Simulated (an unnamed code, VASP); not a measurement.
**Cross-check of BaS between VASP and the unnamed code**

Aim: how closely do two programs agree when they are given the same cell, functional and k mesh? The cell comes out of the VASP series on this material, whose earlier steps may have relaxed, scaled or displaced it; both programs get it as it stands.

Method: plane waves, with VASP 6.6.1 beside it; relaxation of cell and atoms at LDA, in the unnamed code.

## 1. Starting point

Symmetry: Fm-3m, No. 225, cubic system. Conventional cell: a = 6.303 Å, b = 6.303 Å, c = 6.303 Å, α = 90.00°, β = 90.00°, γ = 90.00°. Ba has 6 S at 3.15 Å nearest. Nearest to S lie 6 Ba at 3.15 Å. Farther neighbours and most contacts between anions are not listed.

Structure file:

```cif
data_structure
_symmetry_space_group_name_H-M 'P 1'
_symmetry_Int_Tables_number 1
_cell_length_a 4.4567
_cell_length_b 4.4567
_cell_length_c 4.4567
_cell_angle_alpha 60.000
_cell_angle_beta 60.000
_cell_angle_gamma 60.000
_cell_volume 62.59
loop_
_atom_site_label
_atom_site_type_symbol
_atom_site_fract_x
_atom_site_fract_y
_atom_site_fract_z
_atom_site_occupancy
Ba1 Ba 0.00000 0.00000 0.00000 1
S2 S 0.50000 0.50000 0.50000 1
```

## 2. VASP: relaxation of cell and atoms, LDA

The relaxed volume is the usual yardstick between codes: its relative difference is about their pressure difference at one cell divided by the bulk modulus.

Lines of VASP's logs that name or quote its potential files are left out.

Input file INCAR:

```
SYSTEM = BaS
PREC = Accurate
ENCUT = 450
EDIFF = 1E-06
NELM = 100
ISMEAR = 0
SIGMA = 0.03
LREAL = .FALSE.
ALGO = Normal
GGA = CA
NBANDS = 14
LORBIT = 11
LWAVE = .FALSE.
LCHARG = .FALSE.
KPAR = 4
IBRION = 2
NSW = 50
ISIF = 3
EDIFFG = -0.006
```

Input file POSCAR:

```
BaS
1.0
    0.0000000000      3.1513389339      3.1513389339
    3.1513389339      0.0000000000      3.1513389339
    3.1513389339      3.1513389339      0.0000000000
Ba S
1 1
Direct
    0.0000000000      0.0000000000      0.0000000000
    0.5000000000      0.5000000000      0.5000000000
```

Input file KPOINTS:

```
Automatic mesh
0
Gamma
6 6 6
0 0 0
```

The projector-augmented-wave data sets are Ba_sv and S (LDA family, release 64).

Command:

```console
$ mpirun -np 4 vasp_std
```

Numbers of over 12 decimals in the logs are rounded to 6 here.

Log:

```text
[banner, memory and clock lines left out]
running    4 mpi-ranks, on    1 nodes
 distrk:  each k-point on    1 cores,    4 groups
 distr:  one band on    1 cores,    1 groups

 POSCAR found type information on POSCAR BaS
 POSCAR found :  2 types and       2 ions
 LDA part: xc-table for (Slater(with rela. corr.)+CA(PZ))
 , standard interpolation
 POSCAR, INCAR and KPOINTS ok, starting setup
 FFT: planning ... GRIDC
 FFT: planning ... GRID_SOFT
 FFT: planning ... GRID
 WAVECAR not read
 entering main loop
       N       E                     dE             d eps       ncg     rms          rms(c)
DAV:   1     0.761529617970E+02    0.76153E+02   -0.65008E+03   448   0.898E+02
DAV:   2    -0.734208538048E+01   -0.83495E+02   -0.76803E+02   580   0.170E+02
DAV:   3    -0.116056805372E+02   -0.42636E+01   -0.42244E+01   626   0.406E+01
DAV:   4    -0.116906166189E+02   -0.84936E-01   -0.84906E-01   556   0.554E+00
DAV:   5    -0.116920166214E+02   -0.14000E-02   -0.14000E-02   664   0.576E-01    0.513E+00
DAV:   6    -0.112024452860E+02    0.48957E+00   -0.78327E-01   520   0.514E+00    0.359E+00
DAV:   7    -0.111794930081E+02    0.22952E-01   -0.15753E-01   578   0.216E+00    0.200E+00
DAV:   8    -0.111750869934E+02    0.44060E-02   -0.20144E-02   508   0.851E-01    0.176E-01
DAV:   9    -0.111741786687E+02    0.90832E-03   -0.30224E-03   526   0.337E-01    0.134E-01
DAV:  10    -0.111743388337E+02   -0.16016E-03   -0.25486E-04   520   0.117E-01    0.301E-02
DAV:  11    -0.111743215182E+02    0.17315E-04   -0.63392E-05   556   0.473E-02    0.153E-02
DAV:  12    -0.111743222432E+02   -0.72501E-06   -0.55032E-06   510   0.140E-02
   1 F= -.11174322E+02 E0= -.11174322E+02  d E =-.111743E+02
 curvature:   0.00 expect dE= 0.000E+00 dE for cont linesearch  0.000E+00
 trial: gam= 0.00000 g(F)=  0.361E-60 g(S)=  0.554E-07 ort = 0.000E+00 (trialstep = 0.100E+01)
 search vector abs. value=  0.555E-07
 reached required accuracy - stopping structural energy minimisation
```

OUTCAR, selected parts (step 2):

```text
ion  position               nearest neighbor table
   1  0.000  0.000  0.000-   2 3.15   2 3.15   2 3.15   2 3.15   2 3.15   2 3.15
   2  0.500  0.500  0.500-   1 3.15   1 3.15   1 3.15   1 3.15   1 3.15   1 3.15

  LATTYP: Found a face centered cubic cell.
 ALAT       =     6.3026778678

 Subroutine GETGRP returns: Found 48 space group operations
 (whereof 48 operations were pure point group operations)

The static configuration has the point symmetry O_h .

 Found     16 irreducible k-points:

   k-points           NKPTS =     16   k-points in BZ     NKDIM =     16   number of bands    NBANDS=     14

   dimension x,y,z NGX =    32 NGY =   32 NGZ =   32
   dimension x,y,z NGXF=    64 NGYF=   64 NGZF=   64

   ENCUT  =  450.0 eV  33.07 Ry    5.75 a.u.   7.71  7.71  7.71*2*pi/ulx,y,z

   NELECT =      16.0000    total number of electrons

 k-points in reciprocal lattice and weights: Automatic mesh
   0.00000000  0.00000000  0.00000000       0.005
   0.16666667  0.00000000  0.00000000       0.037
   0.33333333  0.00000000  0.00000000       0.037
   0.50000000  0.00000000  0.00000000       0.019
   0.16666667  0.16666667  0.00000000       0.028
   0.33333333  0.16666667  0.00000000       0.111
   0.50000000  0.16666667  0.00000000       0.111
  -0.33333333  0.16666667  0.00000000       0.111
  -0.16666667  0.16666667  0.00000000       0.056
[...]
-0.33333333  0.33333333  0.16666667       0.111
  -0.33333333  0.50000000  0.16666667       0.056

 average (electrostatic) potential at core
       1 -35.7086       2 -88.1574

 E-fermi :   1.6690

 k-point     1 :       0.0000    0.0000    0.0000
  band No.  band energies     occupation
    ...
      4      -9.4913      2.00000
      5      -8.9197      2.00000
      6       1.4589      2.00000
      7       1.4589      2.00000
      8       1.4589      2.00000
      9       4.9679      0.00000
     10       5.1590      0.00000
     11       5.1590      0.00000
     12       5.1590      0.00000
     13       6.1880      0.00000
    ...

 k-point     2 :       0.1667    0.0000    0.0000
  band No.  band energies     occupation
    ...
      4      -9.5029      2.00000
      5      -8.3205      2.00000
      6       0.7389      2.00000
      7       1.0740      2.00000
      8       1.0740      2.00000
      9       5.2044      0.00000
     10       5.5926      0.00000
     11       5.5926      0.00000
     12       6.0007      0.00000
     13       7.0296      0.00000
    ...

 k-point     3 :       0.3333    0.0000    0.0000
  band No.  band energies     occupation
    ...
      4      -9.5256      2.00000
      5      -7.7010      2.00000
      6      -0.2514      2.00000
      7       0.4961      2.00000
      8       0.4961      2.00000
      9       5.7912      0.00000
     10       6.7503      0.00000
     11       6.7503      0.00000
     12       7.5050      0.00000
     13       8.9016      0.00000
    ...

  Total       -0.0008749     -0.0008749     -0.0008749      0.0000000      0.0000000      0.0000000
  in kB       -0.0223956     -0.0223956     -0.0223956      0.0000000      0.0000000      0.0000000
  external PRESSURE =      -0.0223956 kB  Pullay stress =       0.0000000 kB

  energy-cutoff  :      450.00
  volume of cell :       62.59
      direct lattice vectors                 reciprocal lattice vectors
     0.000000000  3.151338934  3.151338934    -0.158662718  0.158662718  0.158662718
     3.151338934  0.000000000  3.151338934     0.158662718 -0.158662718  0.158662718
     3.151338934  3.151338934  0.000000000     0.158662718  0.158662718 -0.158662718

 POSITION                                       TOTAL-FORCE (eV/Angst)
 -----------------------------------------------------------------------------------
      0.00000      0.00000      0.00000         0.000000     -0.000000      0.000000
      3.15134      3.15134      3.15134        -0.000000      0.000000     -0.000000
 -----------------------------------------------------------------------------------
    total drift:                                0.000000     -0.000000     -0.000000

  FREE ENERGIE OF THE ION-ELECTRON SYSTEM (eV)
  ---------------------------------------------------
  free  energy   TOTEN  =       -11.1743222432 eV

  energy  without entropy=      -11.1743222432  energy(sigma->0) =      -11.17432224

 reached required accuracy - stopping structural energy minimisation

 total charge
# of ion       s       p       d       tot
------------------------------------------
    1        2.012   5.608   0.308   7.928
    2        1.323   2.420   0.000   3.743
--------------------------------------------------
tot          3.335   8.027   0.308  11.671

[... 3 further parts left out ...]
```

CONTCAR:

```
BaS
   1.00000000000000
     0.0000000000000000    3.1513389339000000    3.1513389339000000
     3.1513389339000000    0.0000000000000000    3.1513389339000000
     3.1513389339000000    3.1513389339000000    0.0000000000000000
  Ba              S
     1     1
Direct
     0.0000000000000000    0.0000000000000000    0.0000000000000000
     0.5000000000000000    0.5000000000000000    0.5000000000000000
```

Harder data sets than Ba_sv exist (the GW ones), and pressures, volumes and forces can shift noticeably with them.

## 3. The unnamed code: relaxation of cell and atoms, LDA

The unnamed code runs on its default PAW (the set named soft_2) files.

The same cell, functional (in two slightly different forms), mesh and smearing now go to the unnamed code, which takes its cutoff from its data sets.

Input file input.yaml:

```yaml
crystal:
  lattice:
    - [0.0, 3.1513389339, 3.1513389339]
    - [3.1513389339, 0.0, 3.1513389339]
    - [3.1513389339, 3.1513389339, 0.0]
  atoms:
    - { symbol: Ba, position: [0.0, 0.0, 0.0] }
    - { symbol: S, position: [0.5, 0.5, 0.5] }
hamiltonian:
  xc: lda
  pseudopotentials: { kind: paw }
kpoints:
  mp_grid: { grid: [6, 6, 6] }
scf:
  occupations: { method: gaussian, width: 0.03 }
relax:
  f_tol: 0.01
  max_steps: 60
  cell: { stress_tol: 0.05 }
output:
  forces: true
  stress: true
  write_density: true
  write_potential: true
  elf: true
  volumetric_format: npy
```

Command:

```console
$ dft run input.yaml --threads 4 --pin off --max-ram 9216MiB --backend cpu --events-out ev --progress --plain --runs-dir out
```

Log:

```text
Engine: dft, aarch64-unknown-linux-gnu
Pseudopotentials: kind: paw
Pseudopotential: Ba, paw, valence charge 10, recommended cutoff 420 eV (normal), Ba.paw
Pseudopotential: S, paw, valence charge 6, recommended cutoff 420 eV (normal), S.paw
Functional definition: SPW92
  exchange = slater_x
  correlation = pw_c
Crystal: 2 atoms, lattice volume = 62.591 Å³
Basis set: ecut = 420 eV, 1243 PW (Γ)
Bands: 12, of which v1, the nominal top of the filled ones, is band 8 counted from 1 (7 counted from 0)
Symmetry: 48 space group operations
Space group: Fm-3m (ITA 225), of the structure as read, at distance tolerance 4.0e-5 Å
k-points: 16 of 216
Non-local potential: Ba, projectors of the file, l = 0: 3, l = 1: 2, l = 2: 2, l = 3: 2
Non-local potential: S, projectors of the file, l = 0: 2, l = 1: 2, l = 2: 2
PAW form: soft (Blöchl's): semilocal exchange-correlation on the pseudo side does not see the compensation charge
PAW frozen core: Ba, regenerated for the run's functional, and the local potential with it (the file was generated under x = pbe(κ = 0.804, μ = 0.219515), c = pbe(β = 0.066725))
PAW frozen core: S, regenerated for the run's functional, and the local potential with it (the file was generated under x = pbe(κ = 0.804, μ = 0.219515), c = pbe(β = 0.066725))
PAW one-centre angular grid: Ba, 194 points (default); XC on 64 Gauss nodes
PAW one-centre angular grid: S, 110 points (default); XC on 64 Gauss nodes
Initial density: superposition of atomic densities (neutral atoms: chi_scale 0, normalization atom), corrected by the library's trained network
Initial wavefunctions: pseudopotential atomic-orbital guess
Functional: x = slater, c = lda
SCF iter   1: F=—  HF=-6653.466243 eV  |F-HF|=—  |Δ(HF+E_count)|=         —  Δρ=5.42e-3  dr2=3.05e-2  ethr=1.77e-3  ⟨swp⟩=9.4  Hψ=1578  notcnv=0
preconditioner: auto → none  [insulator: Δε(μ)=1.805 eV  Ē_g=11.833 eV  σ=0.030 eV  W_gap=1.00  n_scr=14 (ndim 8)  ℏωp=17.6 eV  f_vac=0.000  D(μ)=0.00/eV (n_scr^D=0)  ε∞_Penn≈3.2]
SCF iter   2: F=—  HF=-6653.457752 eV  |F-HF|=—  |Δ(HF+E_count)|=   8.49e-3  Δρ=2.65e-3  dr2=3.78e-3  ethr=1.91e-4  ⟨swp⟩=3.1  Hψ=492  notcnv=0
SCF iter   3: F=—  HF=-6653.456649 eV  |F-HF|=—  |Δ(HF+E_count)|=   1.10e-3  Δρ=1.17e-3  dr2=5.81e-4  ethr=2.36e-5  ⟨swp⟩=2.0  Hψ=292  notcnv=0
SCF iter   4: F=—  HF=-6653.456516 eV  |F-HF|=—  |Δ(HF+E_count)|=   1.33e-4  Δρ=2.64e-4  dr2=2.22e-5  ethr=3.63e-6  ⟨swp⟩=1.0  Hψ=192  notcnv=0
SCF iter   5: F=—  HF=-6653.456510 eV  |F-HF|=—  |Δ(HF+E_count)|=   6.14e-6  Δρ=3.87e-5  dr2=4.82e-7  ethr=1.39e-7  ⟨swp⟩=1.9  Hψ=261  notcnv=0
SCF iter   6: F=-6653.456509 eV  HF=-6653.456509 eV  |F-HF|=2.95e-8  |Δ(HF+E_count)|=   8.12e-8  Δρ=6.25e-6  dr2=4.38e-8  ethr=6.25e-10  ⟨swp⟩=8.4  Hψ=1166  notcnv=0
SCF 1 converged in 6 iterations: F = -6653.456509 eV  dr2 = 4.38e-8
  greatest PAW one-centre occupation: 0.956 electrons in one spin orbital (limit 2), on the Ba atom at site 0 (counted from 0), in its partial waves of l = 0
relax step   1: F+E_penalty+E_count = -6653.45650946 eV  Δ(F+E_penalty+E_count) = +0.000e0 eV  max|allowed force component| = 3.468e-30 eV/Å  Δτ_max = 0.0000 Å  P = -0.732 GPa  Ω = 62.591 Å³  (6 SCF iters, dr2 threshold 1.00e-7 eV, accepted)
[...]
relax step   2: F+E_penalty+E_count = -6653.45826492 eV  Δ(F+E_penalty+E_count) = -1.755e-3 eV  max|allowed force component| = 1.446e-30 eV/Å  Δτ_max = 0.0000 Å  P = +0.338 GPa  Ω = 61.265 Å³  energy of the carried Pulay correction = +3.536e-5 eV  (5 SCF iters, dr2 threshold 2.00e-7 eV, accepted)
[...]
relax step   3: F+E_penalty+E_count = -6653.45867449 eV  Δ(F+E_penalty+E_count) = -4.096e-4 eV  max|allowed force component| = 1.874e-30 eV/Å  Δτ_max = 0.0000 Å  P = -0.009 GPa  Ω = 61.678 Å³  energy of the carried Pulay correction = +2.428e-5 eV  (4 SCF iters, dr2 threshold 2.00e-7 eV, accepted)
[...]
relax step   4: F+E_penalty+E_count = -6653.45865149 eV  Δ(F+E_penalty+E_count) = +2.300e-5 eV  max|allowed force component| = 1.134e-30 eV/Å  Δτ_max = 0.0000 Å  P = -0.009 GPa  Ω = 61.678 Å³  stress off target by 9.01e-3 GPa  SCF on the basis re-selected at this cell (its energy is not comparable with the rows above)  (6 SCF iters)
basis re-selected at this cell: Δ(F+E_penalty+E_count) = +2.300e-5 eV, ΔP = -0.000 GPa vs the last step (what re-selecting the basis moved, of the pressure what is left beyond the Pulay correction that the steps carried, after the strain that the cell walked since its last selection, with what the two solves' SCF thresholds leave and, on support functions, any second-order correction that the steps lacked; it is no m [...]
SCF converged after 6 iterations
Free energy (F): -6653.458651 eV
Harris-Foulkes:  -6653.458651 eV  (|F-HF|=2.73e-12)
Internal energy: -6653.458651 eV  (E = F + TS)
E sigma→0 (E₀):  -6653.458651 eV
Fermi energy:    7.026359 eV
--- Per-component energies (eV) ---
  E_band       = -45.553599
  E_kinetic    = 277.888826
  E_local      = -384.946756  (includes V_loc(G=0)·N_el)
  E_nonlocal   = 89.445084
  E_hartree    = 120.962077
  E_xc         = -264.774014
  E_vxc        = -225.682946  (∫ρ·V_xc dr)
  E_paw        = -5626.554296  (= ΣΔE_a)
  E_vpaw       = -44.181950  (= ΣTr[D̂ρ^β])
  E_aug_tail   = -0.000001  (compensation charges beyond the density's cutoff)
  E_ewald      = -865.915286
  E_core_change = 0.435713  (= ΣΔE_core)
  E_smearing   = -0.000000  (= −TS)
  E_closure    = -0.000000  (closes the sum)
  Σ components = -6653.458651   (vs F -6653.458651, Δ=0.00e0)
--- Forces (eV/Å), atoms counted from 1 ---
  atom   1  Ba    -0.00000000     0.00000000    -0.00000000
  atom   2  S      0.00000000     0.00000000    -0.00000000
  max |Σ_I F_I| component: 2.66e-30 eV/Å
--- Stress (GPa, compression-positive) ---
       -0.009007      -0.000000      -0.000000
       -0.000000      -0.009007      -0.000000
       -0.000000      -0.000000      -0.009007
  P = ⅓ Tr σ = -0.0090 GPa (-0.090 kbar)
--- Band table (eV; the first three rows and the last of 16) ---
  k-point 0: bands = [... 4 lower, -4.2704, 6.0691, 6.0691, 6.0691, 9.7358, 9.8866, 9.8866, 9.8866]
  k-point 1: bands = [... 4 lower, -3.6120, 5.3759, 5.7088, 5.7088, 9.8826, 10.3014, 10.3014, 10.7628]
  k-point 2: bands = [... 4 lower, -2.9754, 4.4087, 5.1577, 5.1577, 10.4126, 11.4278, 11.4278, 12.2847]
  k-point 15: bands = [... 4 lower, -3.5941, 5.1435, 5.6557, 5.7537, 9.1245, 11.5337, 12.4815, 13.2597]
--- Relaxed structure (3 steps of the walk, 3 accepted, 1 SCFs on fresh bases) ---
  F+E_penalty+E_count = -6653.45865149 eV   max|allowed force component| = 1.134e-30 eV/Å   (the final SCF, on the basis selected at the relaxed cell)
  cell:  # Å, volume = 61.6776 Å³
    - [0, 3.135926, 3.135926]
    - [3.135926, 0, 3.135926]
    - [3.135926, 3.135926, 0]
  atoms:
    - { symbol: Ba, position: [0, 0, 0] }
    - { symbol: S, position: [0.5, 0.5, 0.5] }
```

It took 2.6 s on 4 threads of Arm Neoverse N1, shared host; peak memory 0.32 GiB.

## 4. Comparison

Known differences besides the PAW data sets themselves: the two LDA forms differ slightly; both relaxations stop at a tolerance, which leaves soft axes loose, and VASP keeps its plane-wave basis; the cutoff is 420 eV in the unnamed code and 450 eV in VASP; the unnamed code makes its cores anew for this functional, VASP keeps those of its LDA data sets; the unnamed code adds a Pulay correction to the stress that steers its cell, VASP none. Total energies have different zeros and are not compared.

Compared:

```
                                         quantity  unnamed  VASP  difference
                                      volume (Å³)   61.68  62.59     -1.46 %
edge a after relaxation, in the typed setting (Å)   4.435  4.457     -0.49 %
```

The walks stopped with -0.01 GPa left in the unnamed code and 0.00 GPa in VASP; each walk ends within a tolerance, so the volume difference is uncertain by about these residues over the bulk modulus, most in soft cells.

A further unnamed-code single point at VASP's end cell gives -0.73 GPa where VASP has 0.00 GPa.

## 5. What came out

```
difference in volume (relaxation of cell and atoms, LDA) : -1.5 %
```

What this shows: The difference in volume is -1.5 % (relaxation of cell and atoms, LDA), beyond the 1.2 % picked in this series as the mark of a large difference, as far as the stopping tolerances let one tell. A pressure difference of -0.73 GPa at VASP's end cell goes with -1.5 % of volume. Differences of this kind measure data sets and numerical settings, not the functional's error against experiment.

[Lines on the potential files, build, host, timing and source positions are cut from VASP's logs without a mark.]

[Logs are printed without paths, hosts, clocks, repeated set-up lines and the standing remarks that a program may print on its own settings, such as how far it seeks lower states.]

[Hosts, paths, dates, database ids (printed as entryN), source tags and the programs' standing remarks are cut or masked in the printed files.]
